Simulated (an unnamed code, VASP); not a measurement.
# HfN: VASP beside the unnamed code

Wanted: the spread between two codes on one cell, functional and k mesh. The cell is taken from a series of runs on this material, whose earlier steps may have relaxed, scaled, displaced or heated it; both programs get it as it stands.

Method: plane waves, with VASP 6.6.1 beside it; PBEsol, in the unnamed code.

## Step 1: The structure

The structure is trigonal, space group R-3m (No. 166). The conventional cell has a = 3.215 Å, b = 3.215 Å, c = 7.730 Å, α = 90.00°, β = 90.00°, γ = 120.00°. Nearest to N lie 6 Hf at 2.26 Å. Nearest to Hf lie 6 N at 2.26 Å. Farther neighbours and most contacts between anions are not listed.

## Step 2: unnamed code: zone-centre phonons, PBEsol

The unnamed code runs on its PAW soft_1 files.

Second derivatives magnify differences that forces hide, and they need a tight electronic threshold.

The input, input.yaml:

```yaml
crystal:
  lattice:
    - [-0.0279507257, 2.2453719143, 2.2453719143]
    - [2.2453719143, -0.0279507257, 2.2453719143]
    - [2.2453719143, 2.2453719143, -0.0279507257]
  atoms:
    - { symbol: "N", position: [0.5, 0.5, 0.5] }
    - { symbol: Hf, position: [0.0, 0.0, 0.0] }
kpoints:
  mp_grid: { grid: [16, 16, 16] }
hamiltonian:
  xc: pbesol
  pseudopotentials: { kind: paw, paw: { folder: soft_1 }, xc_functional: pbe }
scf:
  occupations: { method: methfessel_paxton, width: 0.2 }
output:
  eigenvalues: true
phonons:
  method: dfpt
```

Command:

```bash
> dft run input.yaml --threads 4 --pin off --max-ram 10240MiB --backend cpu --events-out ev --progress --plain --runs-dir out
```

Numbers of over 12 decimals in the logs are rounded to 6 here.

The program printed:

```text
Engine: dft, aarch64-unknown-linux-gnu
Pseudopotentials: kind: paw
Pseudopotential: N, paw, valence charge 5, recommended cutoff 420 eV (normal), soft_1/N.paw
Pseudopotential: Hf, paw, valence charge 26, recommended cutoff 420 eV (normal), soft_1/Hf.paw
Functional definition: PBEsol
  exchange = pbesol_x
  correlation = pbesol_c
Crystal: 2 atoms, lattice volume = 23.064 Å³
Basis set: ecut = 420 eV, 447 PW (Γ), exchange–correlation on 48×48×48 points (8 copies of the dense FFT grid, shifted against one another)
Bands: 20, of which v1, the nominal top of the filled ones, is band 16 counted from 1 (15 counted from 0)
Symmetry: 12 space group operations
k-points: 1098 of 4096 (irreducible under 2 space group operations, time reversal used)
Non-local potential: N, projectors of the file, l = 0: 2, l = 1: 2, l = 2: 1
Non-local potential: Hf, projectors of the file, l = 0: 3, l = 1: 2, l = 2: 2, l = 3: 3
PAW form: soft (Blöchl's): semilocal exchange-correlation on the pseudo side does not see the compensation charge
PAW frozen core: N, regenerated for the run's functional, and the local potential with it (the file was generated under x = pbe(κ = 0.804, μ = 0.219515), c = pbe(β = 0.066725))
PAW frozen core: Hf, regenerated for the run's functional, and the local potential with it (the file was generated under x = pbe(κ = 0.804, μ = 0.219515), c = pbe(β = 0.066725))
PAW one-centre angular grid: N, 110 points (default); XC on 64 Gauss nodes
PAW one-centre angular grid: Hf, 590 points (default); XC on 64 Gauss nodes
Initial density: superposition of atomic densities (chi_scale 0.1, normalization cell, long waves kept (reshape's long-wave potential 0.00 eV rms))
Initial wavefunctions: pseudopotential atomic-orbital guess
Functional: x = pbesol(κ = 0.804, μ = 0.123457), c = pbesol(β = 0.046)
SCF iter   1: F=—  HF=-15981.041079 eV  |F-HF|=—  |Δ(HF+E_count)|=         —  Δρ=4.62e-2  dr2=2.43e-1  ethr=3.10e-3  ⟨swp⟩=4.8  Hψ=93529  notcnv=0
preconditioner: auto → Kerker (q_TF=auto, 2.866 Å⁻¹)  [metal: Δε(μ)=0.023 eV  Ē_g=19.041 eV  σ=0.200 eV  W_gap=0.10  n_scr=14 (ndim 8)  ℏωp=41.6 eV  f_vac=0.000  D(μ)=0.57/eV (n_scr^D=0)]
SCF iter   2: F=—  HF=-15981.025002 eV  |F-HF|=—  |Δ(HF+E_count)|=   1.61e-2  S|Δr|=    0.00e0  Δρ=2.84e-2  dr2=7.84e-2  ethr=7.84e-4  ⟨swp⟩=1.2  Hψ=31095  notcnv=0
SCF iter   3: F=—  HF=-15981.017633 eV  |F-HF|=—  |Δ(HF+E_count)|=   7.37e-3  S|Δr|=    0.00e0  Δρ=5.43e-3  dr2=7.00e-3  ethr=2.53e-4  ⟨swp⟩=1.0  Hψ=21725  notcnv=0
SCF iter   4: F=—  HF=-15981.016402 eV  |F-HF|=—  |Δ(HF+E_count)|=   1.23e-3  S|Δr|=    0.00e0  Δρ=1.47e-3  dr2=2.78e-4  ethr=2.26e-5  ⟨swp⟩=2.0  Hψ=24861  notcnv=0
SCF iter   5: F=—  HF=-15981.016518 eV  |F-HF|=—  |Δ(HF+E_count)|=   1.16e-4  S|Δr|=    0.00e0  Δρ=6.38e-4  dr2=5.52e-5  ethr=8.98e-7  ⟨swp⟩=2.2  Hψ=39358  notcnv=0
SCF iter   6: F=—  HF=-15981.016461 eV  |F-HF|=—  |Δ(HF+E_count)|=   5.65e-5  S|Δr|=    0.00e0  Δρ=2.04e-4  dr2=6.07e-6  ethr=1.78e-7  ⟨swp⟩=2.5  Hψ=40378  notcnv=0
SCF iter   7: F=—  HF=-15981.016461 eV  |F-HF|=—  |Δ(HF+E_count)|=   7.95e-8  S|Δr|=    0.00e0  Δρ=5.43e-5  dr2=5.28e-7  ethr=1.96e-8  ⟨swp⟩=2.2  Hψ=32020  notcnv=0
SCF iter   8: F=—  HF=-15981.016460 eV  |F-HF|=—  |Δ(HF+E_count)|=   1.18e-6  S|Δr|=    0.00e0  Δρ=1.38e-5  dr2=4.09e-8  ethr=1.70e-9  ⟨swp⟩=2.7  Hψ=39150  notcnv=0
SCF iter   9: F=—  HF=-15981.016460 eV  |F-HF|=—  |Δ(HF+E_count)|=   9.88e-9  S|Δr|=    0.00e0  Δρ=2.62e-6  dr2=1.13e-9  ethr=1.32e-10  ⟨swp⟩=2.3  Hψ=36454  notcnv=0
SCF iter  10: F=—  HF=-15981.016460 eV  |F-HF|=—  |Δ(HF+E_count)|=  5.24e-10  S|Δr|=    0.00e0  Δρ=4.81e-7  dr2=5.09e-11  ethr=3.66e-12  ⟨swp⟩=2.5  Hψ=41249  notcnv=0
SCF iter  11: F=-15981.016460 eV  HF=-15981.016460 eV  |F-HF|=5.46e-12  |Δ(HF+E_count)|=  1.27e-11  S|Δr|=    0.00e0  Δρ=9.64e-8  dr2=2.48e-12  ethr=1.00e-12  ⟨swp⟩=8.6  Hψ=132380  notcnv=0
SCF 1 converged in 11 iterations: F = -15981.016460 eV  dr2 = 2.48e-12
  greatest PAW one-centre occupation: 0.998 electrons in one spin orbital (limit 2), on the Hf atom at site 1 (counted from 0), in its partial waves of l = 0
DFPT response loops at Γ: preconditioner auto → Kerker (q_TF=auto, 2.866 Å⁻¹) (partly filled bands, converged f_vac=0.000); β = 1.00, the filter's whole step (`scf.mixing.beta` (0.50) is not read by the response loops under this deck's `scf.mixing.preconditioner`; to damp them name `kerker` or `kerker_dos`, under which they read `scf.mixing.beta`, and type it under 1.00, their step now; both keys bind the ground state too); Broyden in place of MSR1
SCF converged after 11 iterations
Stability not checked: this state was not tested for a lower state beside it, because cold or Methfessel-Paxton smearing, or corrected tetrahedra, fill the levels in a way that the test cannot read (fill_not_monotonic; see scf.lower_state_search)
Free energy (F): -15981.016460 eV
Harris-Foulkes:  -15981.016460 eV  (|F-HF|=5.46e-12)
Internal energy: -15981.016488 eV  (E = F + TS)
E sigma→0 (E₀):  -15981.016467 eV
Entropy (-TS):   0.000028 eV (0.014 meV/atom)
Fermi energy:    21.992835 eV
--- Per-component energies (eV) ---
  E_band       = 125.057419
  E_kinetic    = 538.690939
  E_local      = -5950.944581  (includes V_loc(G=0)·N_el)
  E_nonlocal   = 102.821837
  E_hartree    = 2925.135836
  E_xc         = -324.751080
  E_vxc        = -331.444372  (∫ρ·V_xc dr)
  E_paw        = -7700.699968  (= ΣΔE_a)
  E_vpaw       = -84.338879  (= ΣTr[D̂ρ^β])
  E_aug_tail   = 0.000904  (compensation charges beyond the density's cutoff)
  E_ewald      = -5572.549529
  E_core_change = 1.279155  (= ΣΔE_core)
  E_smearing   = 0.000028  (= −TS)
  E_closure    = 0.000000  (closes the sum)
  Σ components = -15981.016460   (vs F -15981.016460, Δ=0.00e0)
--- Band table (eV; the first three rows and the last of 1098) ---
  k-point 0: bands = [... 12 lower, 19.0693, 19.0693, 19.1653, 21.5003, 21.5003, 21.7854, 23.7806, 23.9219]
  k-point 1: bands = [... 12 lower, 18.6522, 18.8170, 18.9148, 21.6441, 21.6444, 21.9230, 24.0640, 24.2295]
  k-point 2: bands = [... 12 lower, 17.7231, 18.2408, 18.3551, 21.8994, 22.0084, 22.2639, 24.7919, 25.0282]
  k-point 1097: bands = [... 12 lower, 13.0943, 15.6849, 15.6849, 25.3202, 25.7914, 25.7914, 26.3602, 30.9203]
--- Phonons (Γ-DFPT): 2 representative perturbations + reference, on 1098 of 4096 k-points (Σ response iterations 6) ---
  k mesh reduced under 2 symmetry operations, with k and −k counted as one. Each operation leaves every solved perturbation unchanged. A smaller set is not used because it would not reduce the number of displacements times k-points to solve
  ASR residual: 2.813e-5 → 0.000e0 eV/Å²; symmetrization residual: 1.758e-6 eV/Å²
  ASR residual per site (eV/Å²): 2.81e-5 1.87e-5
  Γ frequencies (cm⁻¹): 0.00 0.00 0.00 489.69 489.69 494.13
  non-analytic LO–TO correction: not included (Born effective charges unavailable; polar crystals: no LO–TO splitting at Γ)
```

Wall time 43 s (4 threads of Arm Neoverse V1, shared host); peak memory 1.7 GiB.

## Step 3: VASP: zone-centre phonons, PBEsol

The same cell, functional, mesh and smearing now go to VASP, with its own data sets.

Lines of VASP's logs that name or quote its potential files are left out.

The input, INCAR:

```
SYSTEM = HfN
PREC = Accurate
ENCUT = 600
EDIFF = 1E-08
NELM = 120
ISMEAR = 1
SIGMA = 0.2
LREAL = .FALSE.
ALGO = Normal
GGA = PS
NBANDS = 13
LASPH = .TRUE.
LORBIT = 11
LWAVE = .FALSE.
LCHARG = .FALSE.
ISIF = 2
IBRION = 8
GGA_COMPAT = .FALSE.
KPAR = 2
```

The input, POSCAR:

```
HfN
1.0
   -0.0279507257      2.2453719143      2.2453719143
    2.2453719143     -0.0279507257      2.2453719143
    2.2453719143      2.2453719143     -0.0279507257
N Hf
1 1
Direct
    0.5000000000      0.5000000000      0.5000000000
    0.0000000000      0.0000000000      0.0000000000
```

The input, KPOINTS:

```
Automatic mesh
0
Gamma
16 16 16
0 0 0
```

PAW data sets: N and Hf_pv (PBE family, release 64).

Command:

```bash
> mpirun -np 2 vasp_std
```

The program printed:

```text
[banner, memory and clock lines left out]
running    2 mpi-ranks, on    1 nodes
 distrk:  each k-point on    1 cores,    2 groups
 distr:  one band on    1 cores,    1 groups

 POSCAR found type information on POSCAR N Hf
 POSCAR found :  2 types and       2 ions
|                                                                             |
|               ----> ADVICE to this user running VASP <----                  |
|                                                                             |
|     You enforced a specific xc type in the INCAR file but a different       |
|     [... a line on the potential file left out ...]
|     I HOPE YOU KNOW WHAT YOU ARE DOING!                                     |
|                                                                             |

 LDA part: xc-table for (Slater+PW92), standard interpolation
 POSCAR, INCAR and KPOINTS ok, starting setup
 FFT: planning ... GRIDC
 FFT: planning ... GRID_SOFT
 FFT: planning ... GRID
 WAVECAR not read
 entering main loop
       N       E                     dE             d eps       ncg     rms          rms(c)
DAV:   1     0.423098101575E+02    0.42310E+02   -0.86707E+03 10866   0.122E+03
DAV:   2    -0.233133171557E+02   -0.65623E+02   -0.61211E+02 14161   0.266E+02
DAV:   3    -0.257003210521E+02   -0.23870E+01   -0.23683E+01 13363   0.430E+01
DAV:   4    -0.257127244144E+02   -0.12403E-01   -0.12385E-01 11990   0.341E+00
DAV:   5    -0.257128200962E+02   -0.95682E-04   -0.95673E-04 13247   0.264E-01    0.501E+01
DAV:   6    -0.230945064435E+02    0.26183E+01   -0.83308E+00 13011   0.232E+01    0.415E+01
DAV:   7    -0.230155145459E+02    0.78992E-01   -0.52089E-01 11905   0.644E+00    0.258E+01
DAV:   8    -0.229930521165E+02    0.22462E-01   -0.12015E-01 13172   0.311E+00    0.595E+00
DAV:   9    -0.229858246892E+02    0.72274E-02   -0.27548E-02 12773   0.132E+00    0.207E+00
DAV:  10    -0.229854683897E+02    0.35630E-03   -0.23466E-03 13074   0.445E-01    0.416E-01
DAV:  11    -0.229854152811E+02    0.53109E-04   -0.16217E-04 12516   0.130E-01    0.531E-02
DAV:  12    -0.229854148287E+02    0.45234E-06   -0.11992E-05 13711   0.305E-02    0.890E-03
DAV:  13    -0.229854145524E+02    0.27631E-06   -0.25834E-07 12947   0.522E-03    0.833E-03
DAV:  14    -0.229854144957E+02    0.56668E-07   -0.32878E-08 13347   0.165E-03    0.624E-03
DAV:  15    -0.229854145196E+02   -0.23821E-07   -0.13402E-08  7829   0.115E-03    0.478E-04
DAV:  16    -0.229854145219E+02   -0.23360E-08   -0.19526E-09  5541   0.520E-04
   1 F= -.22985415E+02 E0= -.22985434E+02  d E =0.572890E-04
 Linear response reoptimize wavefunctions to high precision
DAV:   1    -0.229854145205E+02    0.13877E-08   -0.11767E-10  6421   0.121E-04
DAV:   2    -0.229854145205E+02    0.11596E-10   -0.12067E-11  5526   0.410E-05
 Linear response DOF=           2
 Linear response progress:
  Degree of freedom:   1/  2
       N       E                     dE             d eps       ncg     rms          rms(c)
RMM:   1    -0.232060393518E+00   -0.23206E+00    0.16023E-01 63729   0.296E+00
RMM:   2    -0.229560618397E+00    0.24998E-02   -0.36168E-03 45061   0.458E-01    0.592E-01
RMM:   3    -0.230440516145E+00   -0.87990E-03   -0.51104E-04 41100   0.142E-01    0.330E-01
RMM:   4    -0.231839607016E+00   -0.13991E-02   -0.38858E-04 40937   0.126E-01    0.452E-02
RMM:   5    -0.231790670671E+00    0.48936E-04   -0.13847E-05 48585   0.287E-02    0.178E-02
RMM:   6    -0.231756464141E+00    0.34207E-04   -0.77931E-07 48606   0.546E-03    0.121E-02
RMM:   7    -0.231746682679E+00    0.97815E-05   -0.96513E-08 48864   0.184E-03    0.551E-03
RMM:   8    -0.231747069565E+00   -0.38689E-06   -0.45087E-09 52261   0.472E-04    0.102E-03
RMM:   9    -0.231748000718E+00   -0.93115E-06   -0.59217E-09 51679   0.124E-04    0.120E-04
RMM:  10    -0.231747928609E+00    0.72109E-07    0.13443E-11 53883   0.245E-05    0.598E-05
RMM:  11    -0.231747873406E+00    0.55202E-07   -0.12650E-08 52021   0.719E-06    0.102E-05
RMM:  12    -0.231747874865E+00   -0.14587E-08   -0.95212E-09 44442   0.310E-06    0.578E-06
 first order change of Fermi-energy   0.57812E-04
 force on displaced ion       1 direction 1 : -11.616  -0.042  -0.042
 Linear response progress:
  Degree of freedom:   2/  2
       N       E                     dE             d eps       ncg     rms          rms(c)
RMM:   1    -0.209529540711E+00   -0.20953E+00    0.34669E+00 32833   0.115E+01
RMM:   2    -0.206602663676E+00    0.29269E-02   -0.26897E-02 43632   0.123E+00    0.590E-01
RMM:   3    -0.206024889810E+00    0.57777E-03   -0.68056E-04 53328   0.140E-01    0.317E-01
RMM:   4    -0.205494858246E+00    0.53003E-03   -0.73310E-05 58034   0.598E-02    0.140E-01
RMM:   5    -0.205201608185E+00    0.29325E-03   -0.13343E-05 60404   0.273E-02    0.141E-02
RMM:   6    -0.205214386931E+00   -0.12779E-04   -0.31386E-06 57971   0.104E-02    0.102E-02
RMM:   7    -0.205213396403E+00    0.99053E-06    0.49184E-06 62965   0.226E-03    0.774E-03
RMM:   8    -0.205211752055E+00    0.16443E-05    0.26903E-06 63022   0.730E-04    0.118E-03
RMM:   9    -0.205211301047E+00    0.45101E-06   -0.54659E-08 65200   0.267E-04    0.197E-04
RMM:  10    -0.205211314692E+00   -0.13645E-07   -0.29218E-07 65826   0.970E-05    0.392E-05
RMM:  11    -0.205211305099E+00    0.95931E-08   -0.19959E-07 65450   0.430E-05    0.182E-05
RMM:  12    -0.205211273082E+00    0.32017E-07    0.19695E-08 62378   0.219E-05    0.517E-06
RMM:  13    -0.205211284636E+00   -0.11554E-07   -0.66886E-08 51529   0.115E-05    0.167E-05
RMM:  14    -0.205211282574E+00    0.20623E-08   -0.52606E-08 42804   0.673E-06    0.378E-07
 first order change of Fermi-energy   0.12668E-03
 force on displaced ion       2 direction 1 : -11.614  -0.043  -0.043
 Linear response finished
```

From OUTCAR (step 3):

```text
ion  position               nearest neighbor table
   1  0.500  0.500  0.500-   2 2.26   2 2.26   2 2.26   2 2.26   2 2.26   2 2.26
   2  0.000  0.000  0.000-   1 2.26   1 2.26   1 2.26   1 2.26   1 2.26   1 2.26

  LATTYP: Found a trigonal (rhomboedric) cell.
 ALAT       =     3.1755584249
 COS(alpha) =     0.4875140786

 Subroutine GETGRP returns: Found 12 space group operations
 (whereof 12 operations were pure point group operations)

The static configuration has the point symmetry D_3d.

 Found    417 irreducible k-points:

   k-points           NKPTS =    417   k-points in BZ     NKDIM =    417   number of bands    NBANDS=     13

   dimension x,y,z NGX =    28 NGY =   28 NGZ =   28
   dimension x,y,z NGXF=    56 NGYF=   56 NGZF=   56

   ENCUT  =  600.0 eV  44.10 Ry    6.64 a.u.   6.34  6.34  6.34*2*pi/ulx,y,z

   NELECT =      15.0000    total number of electrons

 k-points in reciprocal lattice and weights: Automatic mesh
   0.00000000  0.00000000  0.00000000       0.000
   0.06250000 -0.00000000 -0.00000000       0.001
   0.12500000 -0.00000000 -0.00000000       0.001
   0.18750000  0.00000000 -0.00000000       0.001
   0.25000000 -0.00000000 -0.00000000       0.001
   0.31250000  0.00000000 -0.00000000       0.001
   0.37500000  0.00000000 -0.00000000       0.001
   0.43750000 -0.00000000 -0.00000000       0.001
   0.50000000 -0.00000000 -0.00000000       0.001
[...]
-0.43750000  0.50000000  0.43750000       0.001
   0.50000000  0.50000000  0.50000000       0.000

 average (electrostatic) potential at core
       1 -61.6788       2 -34.4734

  Total       -0.7792480     -0.7792480     -0.7792480      0.2274679      0.2274679      0.2274679
  in kB      -54.1324140    -54.1324140    -54.1324140     15.8016238     15.8016238     15.8016238
  external PRESSURE =     -54.1324140 kB  Pullay stress =       0.0000000 kB

  energy-cutoff  :      600.00
  volume of cell :       23.06
      direct lattice vectors                 reciprocal lattice vectors
    -0.027950726  2.245371914  2.245371914    -0.218564872  0.221319895  0.221319895
     2.245371914 -0.027950726  2.245371914     0.221319895 -0.218564872  0.221319895
     2.245371914  2.245371914 -0.027950726     0.221319895  0.221319895 -0.218564872

 POSITION                                       TOTAL-FORCE (eV/Angst)
 -----------------------------------------------------------------------------------
      2.23140      2.23140      2.23140        -0.000000      0.000000      0.000000
      0.00000      0.00000      0.00000         0.000000     -0.000000     -0.000000
 -----------------------------------------------------------------------------------
    total drift:                                0.000000      0.000000      0.000000

 Eigenvectors and eigenvalues of the dynamical matrix
 ----------------------------------------------------

   1 f  =   14.841526 THz    93.252061 2PiTHz  495.060033 cm-1    61.379594 meV
             X         Y         Z           dx          dy          dz
      2.231397  2.231397  2.231397    -0.555958   -0.555958   -0.555958
      0.000000  0.000000  0.000000     0.155705    0.155705    0.155705

   2 f  =   14.760766 THz    92.744627 2PiTHz  492.366149 cm-1    61.045595 meV
             X         Y         Z           dx          dy          dz
      2.231397  2.231397  2.231397    -0.688867    0.672670    0.016197
      0.000000  0.000000  0.000000     0.192903   -0.188368   -0.004536

   3 f  =   14.760766 THz    92.744627 2PiTHz  492.366149 cm-1    61.045595 meV
             X         Y         Z           dx          dy          dz
      2.231397  2.231397  2.231397    -0.379015   -0.407069    0.786084
      0.000000  0.000000  0.000000     0.106136    0.113991   -0.220127

   4 f/i=    0.000113 THz     0.000712 2PiTHz    0.003779 cm-1     0.000469 meV
             X         Y         Z           dx          dy          dz
      2.231397  2.231397  2.231397     0.155705    0.155705    0.155705
      0.000000  0.000000  0.000000     0.555958    0.555958    0.555958

   5 f/i=    0.000598 THz     0.003757 2PiTHz    0.019945 cm-1     0.002473 meV
             X         Y         Z           dx          dy          dz
      2.231397  2.231397  2.231397     0.139662    0.077574   -0.217236
      0.000000  0.000000  0.000000     0.498739    0.277021   -0.775760

   6 f/i=    0.000598 THz     0.003757 2PiTHz    0.019945 cm-1     0.002473 meV
             X         Y         Z           dx          dy          dz
      2.231397  2.231397  2.231397    -0.170209    0.206055   -0.035846
      0.000000  0.000000  0.000000    -0.607824    0.735832   -0.128009

 ELASTIC MODULI CONTR FROM IONIC RELAXATION (kBar)
 Direction    XX          YY          ZZ          XY          YZ          ZX
 --------------------------------------------------------------------------------
 XX           0.0000      0.0000      0.0000      0.0000      0.0000      0.0000
 YY           0.0000      0.0000      0.0000      0.0000      0.0000      0.0000
 ZZ           0.0000      0.0000      0.0000      0.0000      0.0000      0.0000
 XY           0.0000      0.0000      0.0000      0.0000      0.0000      0.0000
 YZ           0.0000      0.0000      0.0000      0.0000      0.0000      0.0000
 ZX           0.0000      0.0000      0.0000      0.0000      0.0000      0.0000
 --------------------------------------------------------------------------------
```

## Step 4: Comparison

Known differences besides the potentials themselves: the data sets hold 31 valence electrons in the unnamed code (on its PAW soft_1 files) and 15 in VASP; the cutoff is 420 eV in the unnamed code and 600 eV in VASP; the unnamed code makes its cores anew for this functional, VASP keeps those of its PBE data sets. Total energies have different zeros and are not compared.

Compared:

```csv
quantity,unnamed code,VASP,difference
optical mode 1 to 2 (cm⁻¹),489.7,492.4,-0.54 %
optical mode 3 (cm⁻¹),494.1,495.1,-0.19 %
```

Modes are paired by rising frequency, not by their patterns, so a pair may set unlike modes beside each other; they are those without the splitting of longitudinal modes.

## Step 5: Outcome

```yaml
r_m_s_difference_of_the_optical_zone_centre_modes_each_program_s_sorted_by_frequency_zone_centre_phonons_pbesol: 2.3 cm⁻¹
difference_in_optical_mode_1_to_2_zone_centre_phonons_pbesol: -0.5 %
```

**Reading.** The r.m.s. difference of the optical zone-centre modes, each program's sorted by frequency is 2.3 cm⁻¹ (zone-centre phonons, PBEsol). The data sets hold unlike numbers of valence electrons (31 in the unnamed code and 15 in VASP), so part of the differences may come from the potentials. Among the rows given in per cent, the largest difference of the zone-centre phonons, PBEsol pair is in optical mode 1 to 2, -0.5 %. Such differences can come from data sets, numerical settings and the points named under the comparisons, not from the functional's error against experiment.

[Lines on the potential files, build, host, timing and source positions are cut from VASP's logs without a mark.]

[Logs are printed without paths, hosts, clocks, repeated set-up lines and the standing remarks that a program may print on its own settings, such as how far it seeks lower states.]

[Hosts, paths, dates, database ids (printed as entryN), source tags and the programs' standing remarks are cut or masked in the printed files.]

[VASP runs that did not converge can be left out without a line of their own.]
